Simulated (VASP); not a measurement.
# Ge: relaxation of the cell

Ge, Fd-3m (no. 227), 2 atoms in the cell. PBE; PAW potentials Ge_d (PBE set).

## Input

INCAR.step1:
```
PREC = Accurate
ENCUT = 560
EDIFF = 1E-8
ISMEAR = 0
SIGMA = 0.02
LREAL = F
LASPH = T
ALGO = Normal
NELM = 120
LWAVE = F
LCHARG = F
GGA = PE
IBRION = 2
ISIF = 3
NSW = 60
EDIFFG = -0.005
KPAR = 2
```

INCAR.step2, as INCAR.step1 but for:
```
- IBRION = 2
- EDIFFG = -0.005
+ IBRION = 1
+ EDIFFG = -0.001
```

KPOINTS:
```
k-points
0
Gamma
  10 10 10
```

POSCAR.step1:
```
Ge
1.0
    0.0000000000      2.8289100000      2.8289100000
    2.8289100000      0.0000000000      2.8289100000
    2.8289100000      2.8289100000      0.0000000000
Ge
2
Direct
    0.7500000000      0.7500000000      0.7500000000
    0.5000000000      0.5000000000      0.5000000000
```

Commands (each step's output is kept before the next begins):
```
cat potpaw_PBE.64/Ge_d/POTCAR > POTCAR
cp INCAR.step1 INCAR
cp POSCAR.step1 POSCAR
mpirun -np 2 vasp_std > vasp.out
cp CONTCAR POSCAR
cp INCAR.step2 INCAR
mpirun -np 2 vasp_std > vasp.out
```

## Result

- Volume (A^3): 47.786
- Pressure left (GPa): 0.00
- Ionic steps: 4
- SCF steps in all: 51

Ionic steps (each pass sets up its plane waves anew for its first cell):

| Pass | Step | Energy (eV) | Volume (A^3/atom) | Pressure (GPa) | SCF steps |
|---|---|---|---|---|---|
| 1 | 1 | -9.00678 | 22.6390 | 3.60 | 15 |
| 1 | 2 | -9.03060 | 24.3487 | -1.06 | 10 |
| 1 | 3 | -9.03373 | 23.8931 | -0.01 | 11 |
| 2 | 4 | -9.03387 | 23.8931 | -0.00 | 15 |

The volume after each pass is 23.8931, 23.8931 A^3/atom.

VASP 6.6.1 took 73 s on 2 cores (Intel Xeon Platinum 8488C (Sapphire Rapids)), a shared host.
